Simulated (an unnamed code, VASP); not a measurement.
# Cross-check of LiF (Griceite) between VASP and the unnamed code, part 2 of 2

Aim: how closely do two programs agree when they are given the same cell, functional and k mesh?  The cell comes out of the VASP series on this material, whose earlier steps may have relaxed, scaled or displaced it; both programs get it as it stands.

VASP 6.6.1 and the unnamed code.

So far, pressure (GPa): step 4 (differences) 1.000.

**7. VASP: single point, r2SCAN with rVV10**

Level of this step: r2SCAN with rVV10; plane waves and PAW (Li_sv, F) (VASP).

The same cell, functional, mesh and smearing now go to VASP, with its own data sets and cutoff.

The input, INCAR:

```
SYSTEM = LiF
PREC = Accurate
ENCUT = 650
EDIFF = 1E-06
NELM = 100
ISMEAR = 0
SIGMA = 0.05
LREAL = .FALSE.
ALGO = Normal
METAGGA = R2SCAN
LUSE_VDW = .TRUE.
IVDW_NL = 2
BPARAM = 11.95
CPARAM = 0.0093
LASPH = .TRUE.
NBANDS = 11
LORBIT = 11
LWAVE = .FALSE.
LCHARG = .FALSE.
KPAR = 2
ISIF = 2
```

The input, POSCAR:

```
LiF
1.0
    0.0000000000      1.9521499164      1.9521499164
    1.9521499164      0.0000000000      1.9521499164
    1.9521499164      1.9521499164      0.0000000000
Li F
1 1
Direct
    0.0000000000      0.0000000000      0.0000000000
    0.5000000000      0.5000000000      0.5000000000
```

The input, KPOINTS:

```
Automatic mesh
0
Gamma
10 10 10
0 0 0
```

Potentials, in the order of the species: Li_sv and F (PBE family, release 64).

Started as:

```sh
$ mpirun -np 2 vasp_std
```

Numbers of over 12 decimals in the logs are rounded to 6 here.

Log:

```text
[banner, memory and clock lines left out]
running    2 mpi-ranks, on    1 nodes
[...]
[... a notice as in an earlier step ...]

 [... a notice as in an earlier step ...]

 LDA part: xc-table for (None), standard interpolation
 POSCAR, INCAR and KPOINTS ok, starting setup
[...]
entering main loop
       N       E                     dE             d eps       ncg     rms          rms(c)
Total rVV10 correction in eV:      0.2870544    10.0006423
Total rVV10 correction in eV:      0.2870544    10.0006423
DAV:   1     0.353695113369E+02    0.35370E+02   -0.64223E+03  1074   0.111E+03
DAV:   2    -0.132531351802E+02   -0.48623E+02   -0.47061E+02  1172   0.226E+02
DAV:   3    -0.146242138251E+02   -0.13711E+01   -0.13658E+01  1376   0.341E+01
DAV:   4    -0.146389497091E+02   -0.14736E-01   -0.14733E-01  1332   0.386E+00
DAV:   5    -0.146390648648E+02   -0.11516E-03   -0.11515E-03  1397   0.248E-01    0.382E+00
Total rVV10 correction in eV:      0.3008152    10.0006430
Total rVV10 correction in eV:      0.3008152    10.0006430
[...]
Total rVV10 correction in eV:      0.3175941    10.0006429
Total rVV10 correction in eV:      0.3175941    10.0006429
DAV:  10    -0.115758577075E+02    0.59833E-03   -0.68114E-03  1263   0.968E-01    0.127E-01
Total rVV10 correction in eV:      0.3178682    10.0006429
Total rVV10 correction in eV:      0.3178682    10.0006429
DAV:  11    -0.115757900965E+02    0.67611E-04   -0.15515E-04  1261   0.129E-01    0.763E-02
Total rVV10 correction in eV:      0.3176631    10.0006429
Total rVV10 correction in eV:      0.3176631    10.0006429
DAV:  12    -0.115756737603E+02    0.11634E-03   -0.66451E-04  1190   0.191E-01    0.583E-03
Total rVV10 correction in eV:      0.3176969    10.0006429
Total rVV10 correction in eV:      0.3176969    10.0006429
DAV:  13    -0.115756715060E+02    0.22542E-05   -0.72000E-06  1429   0.280E-02    0.989E-04
Total rVV10 correction in eV:      0.3177030    10.0006429
Total rVV10 correction in eV:      0.3177030    10.0006429
DAV:  14    -0.115756708897E+02    0.61638E-06   -0.13319E-07   771   0.398E-03
Total rVV10 correction in eV:      0.3177051    10.0006429
Total rVV10 correction in eV:      0.3177051    10.0006429
Total rVV10 correction in eV:      0.3177041    10.0006429
Total rVV10 correction in eV:      0.3177041    10.0006429
   1 F= -.11575671E+02 E0= -.11575671E+02  d E =-.597870E-11
```

Hardware: 2 MPI ranks of Intel Xeon 6975P-C (Granite Rapids), shared host.

OUTCAR, selected parts (step 7):

```text
  Total        0.3422077      0.3422077      0.3422077     -0.0000000     -0.0000000      0.0000000
  in kB       36.8494421     36.8494421     36.8494421     -0.0000000     -0.0000000      0.0000000
  external PRESSURE =      36.8494421 kB  Pullay stress =       0.0000000 kB

 POSITION                                       TOTAL-FORCE (eV/Angst)
 -----------------------------------------------------------------------------------
      0.00000      0.00000      0.00000        -0.000000     -0.000000      0.000000
      1.95215      1.95215      1.95215         0.000000      0.000000      0.000000
 -----------------------------------------------------------------------------------
    total drift:                               -0.000000     -0.000000      0.000000

  FREE ENERGIE OF THE ION-ELECTRON SYSTEM (eV)
  ---------------------------------------------------
  free  energy   TOTEN  =       -11.5756708897 eV

  energy  without entropy=      -11.5756708897  energy(sigma->0) =      -11.57567089

[... 3 further parts left out ...]
[key lines of the parts left out:]
E-fermi :  -0.8457
```

The run ends at a pressure of 3.68 GPa.

**8. Side by side**

The two programs side by side:

| quantity | unnamed code | VASP | difference |
| --- | --- | --- | --- |
| pressure (GPa) | 4.75 | 3.68 | +1.06 |
| gap on the k mesh (eV) | 10.916 | 11.159 | -0.243 |

The unnamed code's pressure holds a Pulay correction of 0.14 GPa; VASP's holds none.

**9. What moves the difference**

The difference is large enough to ask for its cause, so further runs change the set-up of one program at a time, as the table lists.

| run | difference in pressure (GPa) |
| --- | --- |
| as above | 1.1 |
| cores kept as stored, as VASP does | 1.1 |
| unnamed code's larger PAW set (cutoff 1300 eV) | 1.0 |
| norm-conserving potentials (cutoff 1143 eV) | 0.89 |

Wall times of the further runs, in the table's order: the unnamed code 1.4 s, the unnamed code 6.1 s and the unnamed code 4 s, on 2 threads of Arm Neoverse V2, shared host.

**10. VASP: single point, r2SCAN with rVV10**

With cell and atoms fixed, the geometry can't cause a difference; cores, projectors, grids and the points listed under the comparison can. The cell compared in this pair holds 16.12 Å³, against 14.88 Å³ for the pair before.

INCAR is that of step 7.

The input, POSCAR:

```
LiF
1.0
    0.0000000000      2.0049360982      2.0049360982
    2.0049360982      0.0000000000      2.0049360982
    2.0049360982      2.0049360982      0.0000000000
Li F
1 1
Direct
    0.0000000000      0.0000000000      0.0000000000
    0.5000000000      0.5000000000      0.5000000000
```

KPOINTS is that of step 7.

Started as:

```sh
$ mpirun -np 2 vasp_std
```

Log:

```text
[... set-up lines as in an earlier step ...]
 entering main loop
       N       E                     dE             d eps       ncg     rms          rms(c)
Total rVV10 correction in eV:      0.2943751    10.0006423
Total rVV10 correction in eV:      0.2943751    10.0006423
DAV:   1     0.372941073261E+02    0.37294E+02   -0.66011E+03  1034   0.113E+03
DAV:   2    -0.130221750523E+02   -0.50316E+02   -0.49141E+02  1168   0.226E+02
DAV:   3    -0.146202190379E+02   -0.15980E+01   -0.15920E+01  1348   0.374E+01
DAV:   4    -0.146475256019E+02   -0.27307E-01   -0.27302E-01  1317   0.505E+00
DAV:   5    -0.146477594196E+02   -0.23382E-03   -0.23381E-03  1387   0.345E-01    0.381E+00
Total rVV10 correction in eV:      0.3083615    10.0006417
Total rVV10 correction in eV:      0.3083615    10.0006417
DAV:   6    -0.115878904743E+02    0.30599E+01   -0.69414E-01  1066   0.666E+00    0.152E+00
Total rVV10 correction in eV:      0.3200443    10.0006417
Total rVV10 correction in eV:      0.3200443    10.0006417
DAV:   7    -0.115840914823E+02    0.37990E-02   -0.48595E-01  1196   0.525E+00    0.120E+00
[...]
Total rVV10 correction in eV:      0.3256514    10.0006417
Total rVV10 correction in eV:      0.3256514    10.0006417
DAV:   9    -0.115832394779E+02    0.13361E+00   -0.71179E-01  1103   0.589E+00    0.105E-01
Total rVV10 correction in eV:      0.3254583    10.0006417
Total rVV10 correction in eV:      0.3254583    10.0006417
DAV:  10    -0.115826279390E+02    0.61154E-03   -0.61891E-03  1250   0.924E-01    0.108E-01
Total rVV10 correction in eV:      0.3257916    10.0006417
Total rVV10 correction in eV:      0.3257916    10.0006417
DAV:  11    -0.115826233785E+02    0.45605E-05   -0.90633E-05  1261   0.111E-01    0.694E-02
Total rVV10 correction in eV:      0.3255904    10.0006417
Total rVV10 correction in eV:      0.3255904    10.0006417
DAV:  12    -0.115825486722E+02    0.74706E-04   -0.58673E-04  1211   0.173E-01    0.643E-03
Total rVV10 correction in eV:      0.3256205    10.0006417
Total rVV10 correction in eV:      0.3256205    10.0006417
DAV:  13    -0.115825483087E+02    0.36352E-06   -0.66014E-06  1255   0.261E-02
Total rVV10 correction in eV:      0.3256334    10.0006417
Total rVV10 correction in eV:      0.3256334    10.0006417
Total rVV10 correction in eV:      0.3256279    10.0006417
Total rVV10 correction in eV:      0.3256279    10.0006417
   1 F= -.11582548E+02 E0= -.11582548E+02  d E =-.338001E-23
```

From OUTCAR (step 10):

```text
  Total       -0.3356447     -0.3356447     -0.3356447      0.0000000      0.0000000      0.0000000
  in kB      -33.3625112    -33.3625112    -33.3625112      0.0000000      0.0000000      0.0000000
  external PRESSURE =     -33.3625112 kB  Pullay stress =       0.0000000 kB

 POSITION                                       TOTAL-FORCE (eV/Angst)
 -----------------------------------------------------------------------------------
      0.00000      0.00000      0.00000         0.000000      0.000000      0.000000
      2.00494      2.00494      2.00494         0.000000      0.000000      0.000000
 -----------------------------------------------------------------------------------
    total drift:                               -0.000000     -0.000000      0.000000

  FREE ENERGIE OF THE ION-ELECTRON SYSTEM (eV)
  ---------------------------------------------------
  free  energy   TOTEN  =       -11.5825483087 eV

  energy  without entropy=      -11.5825483087  energy(sigma->0) =      -11.58254831

[... 1 part as in an earlier step ...]

[... 2 further parts left out ...]
[key lines of the parts left out:]
E-fermi :  -1.2322
```

The run ends at a pressure of -3.34 GPa.

**11. The unnamed code: single point, r2SCAN with rVV10**

The same cell, functional, mesh and smearing now go to the unnamed code, which takes its cutoff from its data sets.

The cell is a member of a volume series, scaled by 1.04 from a relaxed one, so a pressure remains.

The input, input.yaml:

```yaml
crystal:
  lattice:
    - [0.0, 2.0049360982, 2.0049360982]
    - [2.0049360982, 0.0, 2.0049360982]
    - [2.0049360982, 2.0049360982, 0.0]
  atoms:
    - { symbol: Li, position: [0.0, 0.0, 0.0] }
    - { symbol: F, position: [0.5, 0.5, 0.5] }
hamiltonian:
  xc: r2scan
  pseudopotentials: { kind: paw }
  dispersion: rvv10
kpoints:
  mp_grid: { grid: [10, 10, 10] }
scf:
  occupations: { method: gaussian, width: 0.05 }
  n_extra_bands: 4
output:
  forces: true
  stress: true
  eigenvalues: true
```

Started as:

```sh
$ dft run input.yaml --threads 2 --pin off --max-ram 4608MiB --backend cpu --events-out ev --progress --plain --runs-dir out
```

Log:

```text
[...]
Crystal: 2 atoms, lattice volume = 16.119 Å³
Basis set: ecut = 500 eV, 411 PW (Γ), exchange–correlation on 96×96×96 points (64 copies of the dense FFT grid, shifted against one another)
Bands: 9, of which v1, the nominal top of the filled ones, is band 5 counted from 1 (4 counted from 0)
Symmetry: 48 space group operations
[...]
k-points: 47 of 1000
[...]
Free energy (F): -1017.905089 eV
[...]
Internal energy: -1017.905089 eV  (E = F + TS)
E sigma→0 (E₀):  -1017.905089 eV
Fermi energy:    5.532147 eV
[...]
--- Stress (GPa, compression-positive) ---
       -2.044453      -0.000000      -0.000000
        0.000000      -2.044453      -0.000000
        0.000000      -0.000000      -2.044453
  P = ⅓ Tr σ = -2.0445 GPa (-20.445 kbar)
--- Band table (eV; the first three rows and the last of 47) ---
[...]
[key lines of the parts left out:]
SCF converged after 6 iterations
```

Elapsed: 1.4 s, on 2 threads of Arm Neoverse V2, shared host; peak memory 0.33 GiB.

For the pressure, step 8 gave 4.75 GPa; this run, with cell volume +8.3 %, gives -2.04 GPa.

**12. Comparison**

Compared:

| quantity | unnamed code | VASP | difference |
| --- | --- | --- | --- |
| pressure (GPa) | -2.04 | -3.34 | +1.29 |
| gap on the k mesh (eV) | 10.118 | 10.342 | -0.224 |

The unnamed code's pressure holds a Pulay correction of 0.12 GPa; VASP's holds none.

**13. Looking for the cause**

The difference is large enough to ask for its cause, so further runs change the set-up of one program at a time, as the table lists.

| run | difference in pressure (GPa) |
| --- | --- |
| as above | 1.3 |
| cores kept as stored, as VASP does | 1.3 |
| unnamed code's larger PAW set (cutoff 1300 eV) | 1.3 |
| norm-conserving potentials (cutoff 1143 eV) | 1.2 |

Wall times of the further runs, in the table's order: the unnamed code 1.5 s, the unnamed code 6.9 s and the unnamed code 4.4 s, on 2 threads of Arm Neoverse V2, shared host.

**14. What came out**

```json
{
  "difference in gap on the k mesh (single point, r2SCAN with rVV10)": "-0.23 eV",
  "difference in pressure (single point, r2SCAN with rVV10)": "1.00 GPa",
  "difference in pressure (single point, r2SCAN with rVV10, volume scaled by 0.96)": "1.1 GPa",
  "difference in pressure (single point, r2SCAN with rVV10, volume scaled by 1.04)": "1.3 GPa"
}
```

What this shows: The difference in gap on the k mesh is -0.23 eV (single point, r2SCAN with rVV10), beyond the 0.08 eV picked in this series as the mark of a large difference. For single point, r2SCAN with rVV10: no further run halves the difference in gap on the k mesh; only the unnamed code's side was varied. For single point, r2SCAN with rVV10: no further run halves the difference in pressure; only the unnamed code's side was varied, and the unnamed code's runs with other potentials lie closer to each other than to VASP, which for this quantity points to VASP's side; this was not tested here. 8 further runs on this material are not shown. How closely two codes agree says nothing of how well the functional describes the real material.

[Lines on the potential files, build, host, timing and source positions are cut from VASP's logs without a mark.]

[Logs are printed without paths, hosts, clocks, repeated set-up lines and the standing remarks that a program may print on its own settings, such as how far it seeks lower states.]

[Hosts, paths, dates, database ids (printed as entryN), source tags and the programs' standing remarks are cut or masked in the printed files.]
